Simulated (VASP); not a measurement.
# MnSe (Fm-3m) in VASP: single point with PBEsol+U

Aim: the single point of MnSe with PBEsol+U.

Program: VASP 6.6.1. These are calculated values, not measurements. Logs are shortened: lines on timing, memory, paths and dates and some standing lists are left out, and cuts for length are marked.

### Step 1. The cell of the first run

Symmetry: Fm-3m, No. 225, cubic system. The conventional cell has a = 5.448 Å, b = 5.448 Å, c = 5.448 Å, α = 90.00°, β = 90.00°, γ = 90.00°. Mn (site symmetry m-3m) has 6 Se at 2.72 Å within 3.6 Å. Within 3.6 Å of Se (site symmetry m-3m) lie 6 Mn at 2.72 Å.

### Step 2. Single point, PBEsol+U, collinear spin, ferromagnetic start

Input file INCAR:

```
SYSTEM = MnSe
PREC = Accurate ; ENCUT = 500
EDIFF = 1E-6 ; ISMEAR = 0
SIGMA = 0.05 ; LREAL = .False.
LASPH = .True. ; NELM = 200
ALGO = Normal ; ISIF = 2
LWAVE = .False. ; LCHARG = .True.
ISPIN = 2 ; MAGMOM = 5.2 5.2 0.26 0.26
LORBIT = 11 ; NUPDOWN = 11.0
LMAXMIX = 4 ; LDAU = .True.
LDAUTYPE = 1 ; LDAUL = 2 -1
LDAUU = 7 0 ; LDAUJ = 0.5 0
LDAUPRINT = 1 ; GGA = PS
LELF = .True. ; LVHAR = .True.
NBANDS = 31 ; GGA_COMPAT = .False.
```

Input file KPOINTS:

```
regular mesh
0
Gamma
  6 6 6
  0 0 0
```

Input file POSCAR:

```
MnSe
1.0
    0.0000000000      2.7239995800      2.7239995800
    5.4479991600      2.7239995800      2.7239995800
    5.4479991600      5.4479991600      0.0000000000
Mn Se
2 2
Direct
    0.0000000000      0.0000000000      0.0000000000
    0.0000000000      0.0000000000      0.5000000000
    0.5000000000      0.5000000000      0.0000000000
    0.5000000000      0.5000000000      0.5000000000
```

Potentials or basis: VASP PAW PBE potentials, release 64 (Mn_pv, Se).

The run is started by

```
cat potpaw_PBE.64/Mn_pv/POTCAR potpaw_PBE.64/Se/POTCAR > POTCAR
mpirun -np 1 vasp_std > vasp.out
```

OUTCAR:

```text
SYSTEM = MnSe
   PREC = Accurate
   ENCUT = 500
   EDIFF = 1E-6
   ISMEAR = 0
   LREAL = .False.
   LASPH = .True.
   NELM = 200
   ISIF = 2
   ISPIN = 2
   LORBIT = 11
   NUPDOWN = 11.0
   GGA = PS

 ion  position               nearest neighbor table
   1  0.000  0.000  0.000-   4 2.72   3 2.72   4 2.72   3 2.72   4 2.72   4 2.72
   2  0.000  0.000  0.500-   3 2.72   3 2.72   4 2.72   4 2.72   3 2.72   3 2.72
   3  0.500  0.500  0.000-   2 2.72   1 2.72   2 2.72   1 2.72   2 2.72   2 2.72
   4  0.500  0.500  0.500-   1 2.72   1 2.72   2 2.72   2 2.72   1 2.72   1 2.72

  LATTYP: Found a simple tetragonal cell.
 ALAT       =     3.8523171499
 C/A-ratio  =     1.4142135624

  Lattice vectors:

 A1 = (   0.0000000000,  -2.7239995800,   2.7239995800)
 A2 = (   0.0000000000,  -2.7239995800,  -2.7239995800)
 A3 = (   5.4479991600,   0.0000000000,   0.0000000000)

Analysis of symmetry for initial positions (statically):
=====================================================================
 Subroutine PRICEL returns following result:

  LATTYP: Found a face centered cubic cell.
 ALAT       =     5.4479991600
[... 12 lines left out ...]
 Subroutine GETGRP returns: Found 16 space group operations
 (whereof 16 operations were pure point group operations)
 out of a pool of 16 trial point group operations.

The static configuration has the point symmetry D_4h.

Analysis of symmetry for dynamics (positions and initial velocities):
=====================================================================
 Subroutine PRICEL returns following result:

  LATTYP: Found a face centered cubic cell.
 ALAT       =     5.4479991600
[... 12 lines left out ...]
 Subroutine GETGRP returns: Found 16 space group operations
 (whereof 16 operations were pure point group operations)
 out of a pool of 16 trial point group operations.

The dynamic configuration has the point symmetry D_4h.

Analysis of structural, dynamic, and magnetic symmetry:
=====================================================================
 Subroutine PRICEL returns following result:

  LATTYP: Found a face centered cubic cell.
 ALAT       =     5.4479991600
[... 12 lines left out ...]
 Subroutine GETGRP returns: Found 16 space group operations
 (whereof 16 operations were pure point group operations)
 out of a pool of 16 trial point group operations.

The overall configuration has the point symmetry D_4h.

 Subroutine INISYM returns: Found 16 space group operations
 (whereof 16 operations are pure point group operations),
 and found     2 'primitive' translations

----------------------------------------------------------------------------------------

                                     Primitive cell

  volume of cell :      40.4251

  direct lattice vectors                    reciprocal lattice vectors
    -2.723999580  2.723999580  0.000000000    -0.183553626  0.183553626 -0.183553626
    -2.723999580  0.000000000  2.723999580    -0.183553626 -0.183553626  0.183553626
     0.000000000  2.723999580  2.723999580     0.183553626  0.183553626  0.183553626

  length of vectors
     3.852317150  3.852317150  3.852317150     0.317924206  0.317924206  0.317924206

  position of ions in fractional coordinates (direct lattice)
     0.000000000  0.000000000  0.000000000
     0.500000000  0.500000000  0.500000000

  ion indices of the primitive-cell ions
   primitive index   ion index
                 1           1
                 2           3

[... 133 lines left out ...]
 occupancies and eigenvectors

  o =  0.0094  v =  0.0000  0.0000  0.0000  0.0000  0.0000 -0.0000  1.0000  0.0000 -0.0000  0.0000      0.0000  0.0000  0.0000  0.0000  0.0000  0.0000  0.0000  0.0000  0.0000  0.0000
  o =  0.0095  v =  0.0000  0.0000  0.0000  0.0000  0.0000  0.0077 -0.0000  0.0000 -1.0000  0.0000      0.0000  0.0000  0.0000  0.0000  0.0000  0.0000  0.0000  0.0000  0.0000  0.0000
  o =  0.0095  v =  0.0000  0.0000  0.0000  0.0000  0.0000  1.0000  0.0000 -0.0000  0.0077 -0.0000      0.0000  0.0000  0.0000  0.0000  0.0000  0.0000  0.0000  0.0000  0.0000  0.0000
  o =  0.0464  v =  0.0000  0.0000  0.0000  0.0000  0.0000 -0.0000  0.0000 -0.8660 -0.0000 -0.5000      0.0000  0.0000  0.0000  0.0000  0.0000  0.0000  0.0000  0.0000  0.0000  0.0000
  o =  0.0477  v =  0.0000  0.0000  0.0000  0.0000  0.0000  0.0000  0.0000 -0.5000 -0.0000  0.8660      0.0000  0.0000  0.0000  0.0000  0.0000  0.0000  0.0000  0.0000  0.0000  0.0000
  o =  0.9401  v =  0.0000  1.0000 -0.0000  0.0000  0.0000  0.0000  0.0000  0.0000  0.0000  0.0000      0.0000  0.0000  0.0000  0.0000  0.0000  0.0000  0.0000  0.0000  0.0000  0.0000
  o =  0.9402  v =  1.0000  0.0000  0.0000  0.0000  0.0000  0.0000  0.0000  0.0000  0.0000  0.0000      0.0000  0.0000  0.0000  0.0000  0.0000  0.0000  0.0000  0.0000  0.0000  0.0000
  o =  0.9402  v =  0.0000  0.0000 -0.0000 -1.0000  0.0000  0.0000  0.0000  0.0000  0.0000  0.0000      0.0000  0.0000  0.0000  0.0000  0.0000  0.0000  0.0000  0.0000  0.0000  0.0000
  o =  0.9596  v =  0.0000 -0.0000 -0.5000  0.0000  0.8660  0.0000  0.0000  0.0000  0.0000  0.0000      0.0000  0.0000  0.0000  0.0000  0.0000  0.0000  0.0000  0.0000  0.0000  0.0000
  o =  0.9599  v =  0.0000  0.0000  0.8660 -0.0000  0.5000  0.0000  0.0000  0.0000  0.0000  0.0000      0.0000  0.0000  0.0000  0.0000  0.0000  0.0000  0.0000  0.0000  0.0000  0.0000

atom =   2  type =  1  l = 2

 onsite density matrix

spin component  1

  0.9402 -0.0000  0.0000 -0.0000 -0.0000
 -0.0000  0.9401  0.0000 -0.0000  0.0000
  0.0000  0.0000  0.9598 -0.0000  0.0001
 -0.0000 -0.0000 -0.0000  0.9402  0.0000
 -0.0000  0.0000  0.0001  0.0000  0.9597

spin component  2

  0.0095  0.0000 -0.0000  0.0000  0.0000
  0.0000  0.0094 -0.0000 -0.0000 -0.0000
 -0.0000 -0.0000  0.0467  0.0000 -0.0006
  0.0000 -0.0000  0.0000  0.0095 -0.0000
  0.0000 -0.0000 -0.0006 -0.0000  0.0474

 occupancies and eigenvectors

  o =  0.0094  v =  0.0000  0.0000  0.0000  0.0000  0.0000  0.0000 -1.0000  0.0000  0.0000  0.0000      0.0000  0.0000  0.0000  0.0000  0.0000  0.0000  0.0000  0.0000  0.0000  0.0000
  o =  0.0095  v =  0.0000  0.0000  0.0000  0.0000  0.0000  0.0044 -0.0000 -0.0000 -1.0000 -0.0000      0.0000  0.0000  0.0000  0.0000  0.0000  0.0000  0.0000  0.0000  0.0000  0.0000
  o =  0.0095  v =  0.0000  0.0000  0.0000  0.0000  0.0000  1.0000  0.0000  0.0000  0.0044 -0.0000      0.0000  0.0000  0.0000  0.0000  0.0000  0.0000  0.0000  0.0000  0.0000  0.0000
  o =  0.0464  v =  0.0000  0.0000  0.0000  0.0000  0.0000 -0.0000  0.0000  0.8660 -0.0000  0.5000      0.0000  0.0000  0.0000  0.0000  0.0000  0.0000  0.0000  0.0000  0.0000  0.0000
  o =  0.0477  v =  0.0000  0.0000  0.0000  0.0000  0.0000  0.0000  0.0000 -0.5000 -0.0000  0.8660      0.0000  0.0000  0.0000  0.0000  0.0000  0.0000  0.0000  0.0000  0.0000  0.0000
  o =  0.9401  v =  0.0000 -1.0000  0.0000  0.0000  0.0000  0.0000  0.0000  0.0000  0.0000  0.0000      0.0000  0.0000  0.0000  0.0000  0.0000  0.0000  0.0000  0.0000  0.0000  0.0000
  o =  0.9402  v =  0.0000  0.0000 -0.0000  1.0000 -0.0000  0.0000  0.0000  0.0000  0.0000  0.0000      0.0000  0.0000  0.0000  0.0000  0.0000  0.0000  0.0000  0.0000  0.0000  0.0000
  o =  0.9402  v =  1.0000  0.0000  0.0000  0.0000  0.0000  0.0000  0.0000  0.0000  0.0000  0.0000      0.0000  0.0000  0.0000  0.0000  0.0000  0.0000  0.0000  0.0000  0.0000  0.0000
  o =  0.9596  v =  0.0000  0.0000 -0.5000 -0.0000  0.8660  0.0000  0.0000  0.0000  0.0000  0.0000      0.0000  0.0000  0.0000  0.0000  0.0000  0.0000  0.0000  0.0000  0.0000  0.0000
  o =  0.9599  v =  0.0000  0.0000  0.8660  0.0000  0.5000  0.0000  0.0000  0.0000  0.0000  0.0000      0.0000  0.0000  0.0000  0.0000  0.0000  0.0000  0.0000  0.0000  0.0000  0.0000

 number of electron      38.0000005 magnetization      11.0000074

 Free energy of the ion-electron system (eV)
  ---------------------------------------------------
  ext. energy  EPLUGINS =         0.00000000
  ---------------------------------------------------
  free energy    TOTEN  =       -22.92814463 eV

  energy without entropy =      -22.92499753  energy(sigma->0) =      -22.92657108

 E-fermi :   3.4914     XC(G=0): -10.4664

 val. band max:        7.8220888347   @ k =   0.0000   0.0000   0.3333
 cond. band min:       3.5046106384   @ k =   0.3333   0.0000   0.0000
 fundamental gap:     -4.3174781963
 Fermi energy:         7.8269897082

 spin component 1

 k-point     1 :       0.0000    0.0000    0.0000
  band No.  band energies     occupation
      1     -45.3969      1.00000
      2     -45.3968      1.00000
      3     -45.3964      1.00000
      4     -45.3951      1.00000
      5     -45.3951      1.00000
      6     -45.3924      1.00000
[... 1625 lines left out ...]
     30      13.7778      0.00000
     31      14.7173      0.00000

 [... further k-points ...]

------------------------ aborting loop because EDIFF is reached ----------------------------------------

  FORCE on cell =-STRESS in cart. coord.  units (eV):
  Direction    XX          YY          ZZ          XY          YZ          ZX
  --------------------------------------------------------------------------------------
  -------------------------------------------------------------------------------------
  Total        3.3081737      3.1179026      3.1179026     -0.0000000      0.0000000      0.0000000
  in kB       65.5568059     61.7862772     61.7862772     -0.0000000      0.0000000      0.0000000
  external PRESSURE =      63.0431201 kB  Pullay stress =       0.0000000 kB

 VOLUME and BASIS-vectors are now :
 -----------------------------------------------------------------------------
  energy-cutoff  :      500.00
  volume of cell :       80.85
      direct lattice vectors                 reciprocal lattice vectors
     0.000000000  2.723999580  2.723999580    -0.183553626  0.183553626  0.183553626
     5.447999160  2.723999580  2.723999580     0.183553626 -0.183553626  0.183553626
     5.447999160  5.447999160  0.000000000     0.000000000  0.183553626 -0.183553626

 POSITION                                       TOTAL-FORCE (eV/Angst)
 -----------------------------------------------------------------------------------
      0.00000      0.00000      0.00000         0.000000      0.000000     -0.000000
      2.72400      2.72400      0.00000        -0.000000     -0.000000      0.000000
      2.72400      2.72400      2.72400         0.000000     -0.000000      0.000000
      5.44800      5.44800      2.72400        -0.000000      0.000000     -0.000000
 -----------------------------------------------------------------------------------
    total drift:                                0.000000      0.000000      0.000000

  FREE ENERGIE OF THE ION-ELECTRON SYSTEM (eV)
  ---------------------------------------------------
  free  energy   TOTEN  =       -22.9281446341 eV

  energy  without entropy=      -22.9249975318  energy(sigma->0) =      -22.92657108

 total charge

# of ion       s       p       d       tot
------------------------------------------
    1        0.290   6.171   4.846  11.307
    2        0.290   6.171   4.846  11.307
    3        1.458   2.395   0.034   3.887
    4        1.458   2.395   0.034   3.887
--------------------------------------------------
tot          3.496  17.133   9.761  30.389

 magnetization (x)

# of ion       s       p       d       tot
------------------------------------------
    1        0.117   0.055   4.606   4.778
    2        0.117   0.055   4.606   4.778
    3        0.027   0.167   0.025   0.218
    4        0.027   0.167   0.025   0.218
--------------------------------------------------
tot          0.288   0.443   9.262   9.993
```

Wall time 5 min (1 thread of Intel Xeon 8481C, shared host); peak memory 0.39 GiB.

What came out:

| Item | Value |
| --- | --- |
| Free energy | -22.9281 eV |
| Pressure | 6.3 GPa |
| Net moment | 11.00 μB per cell |
| Site moments | Mn +4.78; Se +0.22 μB |
| Valence electrons inside the program's atomic spheres | Mn 11.31; Se 3.89 |

Stress tensor (GPa, compression positive):
```
6.56 0.00 0.00
0.00 6.18 0.00
0.00 0.00 6.18
```

Eigenvalues of the final occupation matrices:
```csv
site,spin,trace,eigenvalues
site 1 d,1,4.74,0.94 0.94 0.94 0.96 0.96
site 1 d,2,0.12,0.01 0.01 0.01 0.05 0.05
site 2 d,1,4.74,0.94 0.94 0.94 0.96 0.96
site 2 d,2,0.12,0.01 0.01 0.01 0.05 0.05
```

Caveat: the cell stands under pressure; the PAW data sets were made with another functional, which shifts forces and pressure a little; the total moment is fixed, so each spin has its own Fermi level and the state may be an excited one; the run started ferromagnetic, and an antiferromagnetic order may lie lower in energy. The state reached can hang on the start; a lower one may exist.
